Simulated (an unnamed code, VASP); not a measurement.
## C (amorphous carbon) in two plane-wave programs

Aim: how closely do two programs agree when they are given the same cell, functional and k mesh? Of the first pair: The structure shown is the start of the unnamed-code relaxation below; VASP solves that cell, so the two are compared at the walk's first step.

Main program and level: unnamed code; plane waves, with VASP 6.6.1 beside it; revPBE.

## Step 1: The structure

The cell holds 160 atoms: 160 C. Cell: a = 10.799 Å, b = 11.057 Å, c = 10.966 Å, α = 88.7°, β = 90.2°, γ = 84.8°. As first built, before any earlier steps moved the atoms or strained the cell (in the runner's words): 160 atoms (160 C) placed at random at 2.49 g/cm^3, melted at 5500 K for 10 ps at fixed volume with the LCBOP (Los and Fasolino, Phys. Rev. B 68, 024107 (2003)). Quenched from 5500 K to 700 K at 500 K/ps and fixed volume, held 5 ps.

## Step 2: unnamed code: relaxation, revPBE

The unnamed code runs on its default PAW (the set named soft_2) files.

The two programs are compared at the cell with which this relaxation starts, whose forces are those of its first step.

Contents of input.yaml:

```yaml
crystal:
  lattice:
    - [10.7872, 0.49466, -0.02635]
    - [0.49724, 11.04528, 0.12623]
    - [-0.02509, 0.12597, 10.9651]
  atoms:
    - { symbol: C, position: [0.69902, 0.6327, 0.1905] }
    - { symbol: C, position: [0.82086, 0.07818, 0.80726] }
    - { symbol: C, position: [0.17544, 0.1261, 0.89708] }
    - { symbol: C, position: [0.62093, 0.26778, 0.46602] }
    - { symbol: C, position: [0.17744, 0.24583, 0.68747] }
    - { symbol: C, position: [0.3723, 0.84636, 0.04077] }
    - { symbol: C, position: [0.5885, 0.62301, 0.63386] }
    - { symbol: C, position: [0.23325, 0.74207, 0.26349] }
    - { symbol: C, position: [0.43021, 0.65866, 0.30905] }
    - { symbol: C, position: [0.1681, 0.08122, 0.12777] }
    - { symbol: C, position: [0.46798, 0.59299, 0.67336] }
    - { symbol: C, position: [0.59852, 0.1162, 0.96866] }
    - { symbol: C, position: [0.74268, 0.98241, 0.56169] }
    - { symbol: C, position: [0.62683, 0.7982, 0.49262] }
    - { symbol: C, position: [0.66102, 0.89022, 0.0454] }
    - { symbol: C, position: [0.95018, 0.55416, 0.76053] }
    - { symbol: C, position: [0.95074, 0.0837, 0.56292] }
    - { symbol: C, position: [0.80907, 0.09445, 0.38213] }
    - { symbol: C, position: [0.78633, 0.33658, 0.78926] }
    - { symbol: C, position: [0.12579, 0.44358, 0.57144] }
    - { symbol: C, position: [0.4021, 0.79072, 0.56599] }
    - { symbol: C, position: [0.91261, 0.98338, 0.76684] }
    - { symbol: C, position: [0.47576, 0.7549, 0.98338] }
    - { symbol: C, position: [0.47859, 0.98733, 0.75357] }
    - { symbol: C, position: [0.13717, 0.18373, 0.47417] }
    - { symbol: C, position: [0.50917, 0.35766, 0.01293] }
    - { symbol: C, position: [0.18453, 0.28977, 0.26069] }
    - { symbol: C, position: [0.34046, 0.01019, 0.76395] }
    - { symbol: C, position: [0.55867, 0.29302, 0.12489] }
    - { symbol: C, position: [0.53674, 0.04051, 0.65657] }
[... 124 atom lines left out ...]
    - { symbol: C, position: [0.37811, 0.29937, 0.96798] }
    - { symbol: C, position: [0.6733, 0.35677, 0.85066] }
    - { symbol: C, position: [0.245, 0.83925, 0.0002] }
    - { symbol: C, position: [0.19926, 0.16221, 0.34712] }
    - { symbol: C, position: [0.8047, 0.31118, 0.56821] }
    - { symbol: C, position: [0.2566, 0.96102, 0.67559] }
kpoints:
  mp_grid: { grid: [1, 1, 1] }
hamiltonian:
  xc: revpbe
scf:
  occupations: { method: gaussian, width: 0.05 }
output:
  forces: true
  eigenvalues: true
  stress: true
relax:
  f_tol: 0.05
  max_steps: 70
```

Command:

```bash
dft run input.yaml --threads 4 --pin off --max-ram 8192MiB --backend cpu --events-out ev --progress --plain --runs-dir out
```

Numbers of over 12 decimals in the logs are rounded to 6 here.

The program printed:

```text
Warning: output.stress: scf.convergence.dr2_threshold = 1e-7 eV (the SCF's general default) is looser than the 1.08e-8 eV advised for a printed stress (1e-10 eV for each atom of the cell: 160, of which 108 are counted). What an SCF threshold leaves in a stress goes as its square root, and in the free energy as the threshold itself, and one threshold admits the most on a small cell: [figures from the program's tests c [...]
Engine: dft, aarch64-unknown-linux-gnu
Pseudopotentials: kind: paw
Pseudopotential: C, paw, valence charge 4, recommended cutoff 420 eV (normal), C.paw
Functional definition: revPBE
  parameter kappa = 1.245
  parameter beta = 0.066725
  exchange = pbe_x(kappa = kappa, mu = beta*pi^2/3)
  correlation = pbe_c(beta = beta)
Crystal: 160 atoms, lattice volume = 1303.587 Å³
Basis set: ecut = 420 eV, 25495 PW (Γ), exchange–correlation on 150×150×150 points (8 copies of the dense FFT grid, shifted against one another)
Bands: 480, of which v1, the nominal top of the filled ones, is band 320 counted from 1 (319 counted from 0)
Symmetry: 1 space group operations
Space group: P1 (ITA 1), of the structure as read, at distance tolerance 1.1e-4 Å
k-points: 1
Non-local potential: C, projectors of the file, l = 0: 2, l = 1: 2, l = 2: 1
PAW form: soft (Blöchl's): semilocal exchange-correlation on the pseudo side does not see the compensation charge
PAW frozen core: C, regenerated for the run's functional, and the local potential with it (the file was generated under x = pbe(κ = 0.804, μ = 0.219515), c = pbe(β = 0.066725))
PAW one-centre angular grid: C, 110 points (default); XC on 64 Gauss nodes
Initial density: superposition of atomic densities (neutral atoms: chi_scale 0, normalization atom), corrected by the library's trained network
Initial wavefunctions: pseudopotential atomic-orbital guess
Functional: x = revpbe(κ = 1.245, μ = 0.219515), c = pbe(β = 0.066725)
SCF iter   1: F=—  HF=-40159.954479 eV  |F-HF|=—  |Δ(HF+E_count)|=         —  Δρ=1.44e-2  dr2=4.33e0  ethr=1.77e-3  ⟨swp⟩=5.0  Hψ=1931  notcnv=0  defer=123
preconditioner: auto → Resta (q_TF=auto, 2.423 Å⁻¹)  ε∞=4.3  [insulator: Δε(μ)=0.235 eV  Ē_g=14.403 eV  σ=0.050 eV  W_gap=1.00  n_scr=308 (ndim 8)  ℏωp=26.0 eV  f_vac=0.012  D(μ)=0.18/eV (n_scr^D=0)  ε∞_Penn≈4.3]
SCF iter   2: F=—  HF=-40159.595480 eV  |F-HF|=—  |Δ(HF+E_count)|=   3.59e-1  Δρ=9.07e-3  dr2=2.72e0  ethr=6.77e-4  ⟨swp⟩=2.0  Hψ=563  notcnv=0  defer=148
SCF iter   3: F=—  HF=-40159.476851 eV  |F-HF|=—  |Δ(HF+E_count)|=   1.19e-1  Δρ=5.88e-3  dr2=1.06e0  ethr=4.26e-4  ⟨swp⟩=2.0  Hψ=392  notcnv=0  defer=148
SCF iter   4: F=—  HF=-40159.431295 eV  |F-HF|=—  |Δ(HF+E_count)|=   4.56e-2  Δρ=3.11e-3  dr2=1.91e-1  ethr=1.66e-4  ⟨swp⟩=2.0  Hψ=354  notcnv=0  defer=148
SCF iter   5: F=—  HF=-40159.423934 eV  |F-HF|=—  |Δ(HF+E_count)|=   7.36e-3  Δρ=1.42e-3  dr2=6.69e-2  ethr=2.98e-5  ⟨swp⟩=2.0  Hψ=473  notcnv=0  defer=148
SCF iter   6: F=—  HF=-40159.422432 eV  |F-HF|=—  |Δ(HF+E_count)|=   1.50e-3  Δρ=5.01e-4  dr2=4.10e-3  ethr=1.05e-5  ⟨swp⟩=2.0  Hψ=358  notcnv=0  defer=148
SCF iter   7: F=—  HF=-40159.423160 eV  |F-HF|=—  |Δ(HF+E_count)|=   7.28e-4  Δρ=3.06e-4  dr2=1.83e-3  ethr=6.41e-7  ⟨swp⟩=3.0  Hψ=758  notcnv=0  defer=148
SCF iter   8: F=—  HF=-40159.423909 eV  |F-HF|=—  |Δ(HF+E_count)|=   7.49e-4  Δρ=1.75e-4  dr2=9.41e-4  ethr=2.86e-7  ⟨swp⟩=3.0  Hψ=648  notcnv=0  defer=148
SCF iter   9: F=—  HF=-40159.424154 eV  |F-HF|=—  |Δ(HF+E_count)|=   2.46e-4  Δρ=6.91e-5  dr2=1.14e-4  ethr=1.47e-7  ⟨swp⟩=3.0  Hψ=583  notcnv=0  defer=148
SCF iter  10: F=-40159.424240 eV  HF=-40159.424219 eV  |F-HF|=2.10e-5  |Δ(HF+E_count)|=   6.47e-5  Δρ=3.51e-5  dr2=2.05e-5  ethr=9.77e-9  ⟨swp⟩=18.0  Hψ=2968  notcnv=0
SCF 1 converged in 10 iterations: F = -40159.424240 eV  dr2 = 2.05e-5
  greatest PAW one-centre occupation: 0.702 electrons in one spin orbital (limit 2), on the C atom at site 147 (counted from 0), in its partial waves of l = 0
[...]
- { symbol: C, position: [0.596506, 0.986231, 0.959589] }
    - { symbol: C, position: [0.864206, 0.754913, 0.073884] }
    - { symbol: C, position: [0.299160, 0.117085, 0.137303] }
    - { symbol: C, position: [0.908005, 0.624602, 0.063871] }
    - { symbol: C, position: [0.509074, 0.551059, 0.339846] }
    - { symbol: C, position: [0.266264, 0.603701, 0.021612] }
    - { symbol: C, position: [0.311343, 0.101109, 0.862211] }
    - { symbol: C, position: [0.501138, 0.779422, 0.469966] }
    - { symbol: C, position: [0.104337, 0.091464, 0.008816] }
    - { symbol: C, position: [0.900715, 0.395580, 0.062877] }
    - { symbol: C, position: [0.346088, 0.140425, 0.517516] }
    - { symbol: C, position: [0.042244, 0.723856, 0.651487] }
    - { symbol: C, position: [0.211199, 0.819722, 0.875536] }
    - { symbol: C, position: [0.478233, 0.775810, 0.335233] }
    - { symbol: C, position: [0.290386, 0.605761, 0.889934] }
    - { symbol: C, position: [0.922694, 0.617229, 0.439054] }
    - { symbol: C, position: [0.052585, 0.306505, 0.207988] }
    - { symbol: C, position: [0.777250, 0.183853, 0.091512] }
    - { symbol: C, position: [0.261321, 0.713538, 0.822589] }
    - { symbol: C, position: [0.134270, 0.080593, 0.252110] }
    - { symbol: C, position: [0.121331, 0.964887, 0.713849] }
    - { symbol: C, position: [0.210943, 0.433740, 0.795153] }
    - { symbol: C, position: [0.038861, 0.558640, 0.247362] }
    - { symbol: C, position: [0.228635, 0.729577, 0.397673] }
[...]
- { symbol: C, position: [0.901504, 0.775341, 0.830098] }
    - { symbol: C, position: [0.018621, 0.046087, 0.304213] }
    - { symbol: C, position: [0.378148, 0.299878, 0.968576] }
    - { symbol: C, position: [0.672629, 0.356701, 0.850942] }
    - { symbol: C, position: [0.243642, 0.838523, 0.00178215] }
    - { symbol: C, position: [0.200104, 0.160848, 0.347286] }
    - { symbol: C, position: [0.805815, 0.311501, 0.568350] }
    - { symbol: C, position: [0.255662, 0.961983, 0.676935] }
```

The job ended after 95 s (4 threads of Arm Neoverse V1, shared host; peak memory 1.9 GiB).

In the SCF lines HF is the Harris–Foulkes energy and dr2 the Hartree energy of the density residual, in eV; the loop may stop once dr2 is under the threshold and the program's other checks hold. Hψ counts applications of the Hamiltonian.

## Step 3: VASP: single point, revPBE, start cell, pair 1

The same cell, functional, mesh and smearing now go to VASP, with its own data sets.

Lines of VASP's logs that name or quote its potential files are left out.

Contents of INCAR:

```
SYSTEM = C
PREC = Accurate
ENCUT = 520
EDIFF = 1E-06
NELM = 120
ISMEAR = 0
SIGMA = 0.05
LREAL = Auto
ALGO = Normal
GGA = RE
NBANDS = 432
LORBIT = 11
LWAVE = .FALSE.
LCHARG = .FALSE.
ISIF = 2
LASPH = .TRUE.
GGA_COMPAT = .FALSE.
EFERMI = MIDGAP
```

Contents of POSCAR:

```
C
1.0
   10.7872000000      0.4946600000     -0.0263500000
    0.4972400000     11.0452800000      0.1262300000
   -0.0250900000      0.1259700000     10.9651000000
C
160
Direct
    0.6990207805      0.6326978647      0.1905002003
    0.8208597153      0.0781839203      0.8072576171
    0.1754399456      0.1261001375      0.8970830382
    0.6209340479      0.2677835406      0.4660203095
    0.1774430466      0.2458267965      0.6874670462
    0.3723003277      0.8463616871      0.0407724396
    0.5884953354      0.6230124775      0.6338623439
    0.2332510705      0.7420661503      0.2634882633
    0.4302083060      0.6586579781      0.3090526846
    0.1680993996      0.0812159716      0.1277669631
    0.4679837540      0.5929939114      0.6733616429
    0.5985173736      0.1161957618      0.9686645395
    0.7426765211      0.9824080378      0.5616875505
    0.6268319352      0.7982029973      0.4926229453
    0.6610230200      0.8902172663      0.0454027625
    0.9501844806      0.5541623032      0.7605298131
    0.9507383197      0.0837006041      0.5629211250
    0.8090720850      0.0944518794      0.3821302486
    0.7863339940      0.3365789486      0.7892617067
    0.1257945212      0.4435822273      0.5714422396
    0.4020991808      0.7907177844      0.5659942005
    0.9126062255      0.9833766940      0.7668434883
    0.4757588955      0.7549002739      0.9833786455
    0.4785919703      0.9873296439      0.7535709002
    0.1371663107      0.1837271764      0.4741700897
    0.5091663434      0.3576647312      0.0129290671
    0.1845294305      0.2897691715      0.2606893497
    0.3404591105      0.0101902128      0.7639496938
    0.5586742682      0.2930223386      0.1248901385
    0.5367405922      0.0405139645      0.6565675677
[... 124 atom lines left out ...]
    0.3781080977      0.2993703086      0.9679778237
    0.6733021122      0.3567665406      0.8506631832
    0.2450028779      0.8392527313      0.0002021827
    0.1992596770      0.1622057430      0.3471172412
    0.8046968001      0.3111800481      0.5682140157
    0.2565996429      0.9610227983      0.6755936100
```

Contents of KPOINTS:

```
Automatic mesh
0
Gamma
1 1 1
0 0 0
```

The projector-augmented-wave data sets are C (PBE family, release 64).

Command:

```bash
export OMP_NUM_THREADS=3
mpirun -np 1 vasp_gam
```

The program printed:

```text
[banner, memory and clock lines left out]
running    1 mpi-ranks, on    1 nodes
[...]
Offloading initialized ...    1 GPUs detected
[...]
|                                                                             |
|               ----> ADVICE to this user running VASP <----                  |
|                                                                             |
|     You enforced a specific xc type in the INCAR file but a different       |
|     [... a line on the potential file left out ...]
|     I HOPE YOU KNOW WHAT YOU ARE DOING!                                     |
|                                                                             |

 LDA part: xc-table for (Slater+PW92), standard interpolation
 POSCAR, INCAR and KPOINTS ok, starting setup
[...]
entering main loop
       N       E                     dE             d eps       ncg     rms          rms(c)
DAV:   1     0.446601962574E+04    0.44660E+04   -0.37574E+05   864   0.149E+03
DAV:   2    -0.922693770196E+03   -0.53887E+04   -0.50633E+04  1120   0.339E+02
DAV:   3    -0.133380425975E+04   -0.41111E+03   -0.39748E+03  1024   0.924E+01
DAV:   4    -0.134554735908E+04   -0.11743E+02   -0.11638E+02  1032   0.165E+01
[...]
DAV:  18    -0.127638258605E+04   -0.11158E-04   -0.14456E-05   968   0.635E-03    0.544E-03
DAV:  19    -0.127638258943E+04   -0.33754E-05   -0.60306E-06   920   0.392E-03    0.199E-03
DAV:  20    -0.127638258986E+04   -0.42860E-06   -0.80325E-07   544   0.154E-03
   1 F= -.12763826E+04 E0= -.12763819E+04  d E =-.143041E-02
```

OUTCAR, selected parts (step 3):

```text
  FREE ENERGIE OF THE ION-ELECTRON SYSTEM (eV)
  ---------------------------------------------------
  free  energy   TOTEN  =     -1276.3825898578 eV

  energy  without entropy=    -1276.3811594518  energy(sigma->0) =    -1276.38187465
```

The run ends at a pressure of 0.54 GPa, with forces up to 0.72 eV/Å.

## Step 4: Side by side

Known differences besides the potentials themselves: the cutoff is 420 eV in the unnamed code and 520 eV in VASP (PREC = Accurate, projectors in real space); the unnamed code makes its cores anew for this functional, VASP keeps those of its PBE data sets. Total energies have different zeros and are not compared.

Forces on 10 of the 160 atoms, those with the largest forces and the largest differences (eV/Å; atoms numbered as in POSCAR):

```csv
atom,"unnamed code x, y, z","VASP x, y, z"
C11,"0.349, -0.350, 0.153","0.350, -0.371, 0.153"
C13,"0.301, -0.067, -0.326","0.326, -0.102, -0.349"
C43,"-0.615, 0.057, -0.255","-0.614, 0.103, -0.259"
C48,"0.008, -0.054, -0.162","-0.002, -0.079, -0.210"
C53,"-0.082, 0.138, -0.077","-0.111, 0.174, -0.038"
C83,"-0.084, -0.005, 0.001","-0.067, 0.006, 0.054"
C108,"-0.046, 0.301, 0.371","-0.068, 0.318, 0.395"
C117,"-0.376, 0.274, 0.014","-0.399, 0.303, 0.013"
C121,"0.537, -0.111, 0.106","0.533, -0.120, 0.106"
C154,"0.626, -0.283, -0.102","0.643, -0.311, -0.097"
```

The forces differ by 16 meV/Å r.m.s., which is 10.3 % of the r.m.s. force of 0.159 eV/Å (both taken over all components).

## Step 5: unnamed code: relaxation, revPBE

This run makes the geometry at which the two programs are then compared.

The structure compared here is the end of the unnamed-code relaxation.

This is the run of step 2 again, met here at its other cell.

## Step 6: VASP: single point, revPBE, relaxed atoms in a fixed cell, pair 2

The same cell, functional, mesh and smearing now go to VASP, with its own data sets.

Changes to INCAR since step 3:

```diff
@@ -2,3 +2,3 @@
 PREC = Accurate
-ENCUT = 520
+ENCUT = 600
 EDIFF = 1E-06
```

Contents of POSCAR:

```
C
1.0
   10.7872000000      0.4946600000     -0.0263500000
    0.4972400000     11.0452800000      0.1262300000
   -0.0250900000      0.1259700000     10.9651000000
C
160
Direct
    0.6979400000      0.6329100000      0.1899600000
    0.8204600000      0.0800500000      0.8081300000
    0.1766200000      0.1266000000      0.8980500000
    0.6223400000      0.2671400000      0.4651700000
    0.1778800000      0.2450000000      0.6878100000
    0.3705700000      0.8467000000      0.0420300000
    0.5890800000      0.6235200000      0.6350600000
    0.2325600000      0.7416600000      0.2646000000
    0.4302500000      0.6600500000      0.3103500000
    0.1696500000      0.0809000000      0.1280000000
    0.4686600000      0.5930900000      0.6739300000
    0.5991600000      0.1164100000      0.9686000000
    0.7426100000      0.9842600000      0.5607200000
    0.6257900000      0.7999800000      0.4933800000
    0.6599000000      0.8901400000      0.0458300000
    0.9500700000      0.5537600000      0.7595700000
    0.9500300000      0.0835900000      0.5623600000
    0.8101000000      0.0934500000      0.3799500000
    0.7859300000      0.3375400000      0.7888100000
    0.1262400000      0.4425700000      0.5711900000
    0.4014100000      0.7915800000      0.5664400000
    0.9113500000      0.9834700000      0.7664600000
    0.4745300000      0.7556300000      0.9832800000
    0.4792900000      0.9876200000      0.7527700000
    0.1375600000      0.1811800000      0.4744500000
    0.5084500000      0.3592000000      0.0132900000
    0.1842700000      0.2893300000      0.2613700000
    0.3408100000      0.0111200000      0.7633900000
    0.5583100000      0.2940300000      0.1249700000
    0.5377600000      0.0420900000      0.6573500000
[... 124 atom lines left out ...]
    0.3781500000      0.2998800000      0.9685800000
    0.6726300000      0.3567000000      0.8509400000
    0.2436400000      0.8385200000      0.0017800000
    0.2001000000      0.1608500000      0.3472900000
    0.8058100000      0.3115000000      0.5683500000
    0.2556600000      0.9619800000      0.6769300000
```

KPOINTS is that of step 3.

The program printed:

```text
[banner, memory and clock lines left out]
running    1 mpi-ranks, on    1 nodes
[...]
Offloading initialized ...    1 GPUs detected
[...]
[... a notice as in an earlier step ...]

 LDA part: xc-table for (Slater+PW92), standard interpolation
 POSCAR, INCAR and KPOINTS ok, starting setup
[...]
entering main loop
       N       E                     dE             d eps       ncg     rms          rms(c)
DAV:   1     0.480509081075E+04    0.48051E+04   -0.40801E+05   864   0.167E+03
DAV:   2    -0.894284507576E+03   -0.56994E+04   -0.53441E+04  1120   0.356E+02
DAV:   3    -0.133347057382E+04   -0.43919E+03   -0.42542E+03  1016   0.970E+01
DAV:   4    -0.134573241621E+04   -0.12262E+02   -0.12154E+02  1016   0.171E+01
[...]
DAV:  18    -0.127690195477E+04   -0.10360E-04   -0.13443E-05   960   0.621E-03    0.549E-03
DAV:  19    -0.127690195795E+04   -0.31748E-05   -0.57494E-06   928   0.387E-03    0.201E-03
DAV:  20    -0.127690195838E+04   -0.43311E-06   -0.82522E-07   544   0.157E-03
   1 F= -.12769020E+04 E0= -.12769011E+04  d E =-.167851E-02
```

Hardware: 1 × NVIDIA H100 80GB HBM3 (shared with other runs) with 1 MPI rank × 3 threads of AMD EPYC 7R13 (Zen 3), shared host.

Parts of OUTCAR (step 6):

```text
  FREE ENERGIE OF THE ION-ELECTRON SYSTEM (eV)
  ---------------------------------------------------
  free  energy   TOTEN  =     -1276.9019583823 eV

  energy  without entropy=    -1276.9002798744  energy(sigma->0) =    -1276.90111913
```

The run ends at a pressure of 0.00 GPa, with forces up to 0.077 eV/Å.

## Step 7: Differences

What differs besides the data sets and the points named for the pairs above, as far as they apply: the cutoff is 420 eV in the unnamed code and 600 eV in VASP (PREC = Accurate, projectors in real space). Total energies have different zeros and are not compared.

The two programs side by side:

```csv
quantity,unnamed code,VASP,difference
pressure (GPa),0.10,0.00,+0.10
gap on the k mesh (eV),0.188,0.188,0.000
```

The largest component of a force difference here is 58 meV/Å. A gap on the mesh is an upper bound, since the band edges may lie between its points.

## Step 8: Results

```yaml
r_m_s_force_difference_single_point_revpbe_start_cell_pair_1: 16 meV/Å
r_m_s_force_difference_single_point_revpbe_relaxed_atoms_in_a_fixed_cell_pair_2: 16 meV/Å
```

**Reading.** The r.m.s. force difference is 16 meV/Å (single point, revPBE, start cell, pair 1), beyond the 12 meV/Å picked in this series as the mark of a large difference. What causes the difference of the single point, revPBE, start cell, pair 1 pair stays open here. What causes the difference of the single point, revPBE, relaxed atoms in a fixed cell, pair 2 pair stays open here. How closely two codes agree says nothing of how well the functional describes the real material.

[Lines on the potential files, build, host, timing and source positions are cut from VASP's logs without a mark.]

[Logs are printed without paths, hosts, clocks, repeated set-up lines and the standing remarks that a program may print on its own settings, such as how far it seeks lower states.]

[Hosts, paths, dates, database ids (printed as entryN), source tags and the programs' standing remarks are cut or masked in the printed files.]

[VASP runs that did not converge can be left out without a line of their own.]
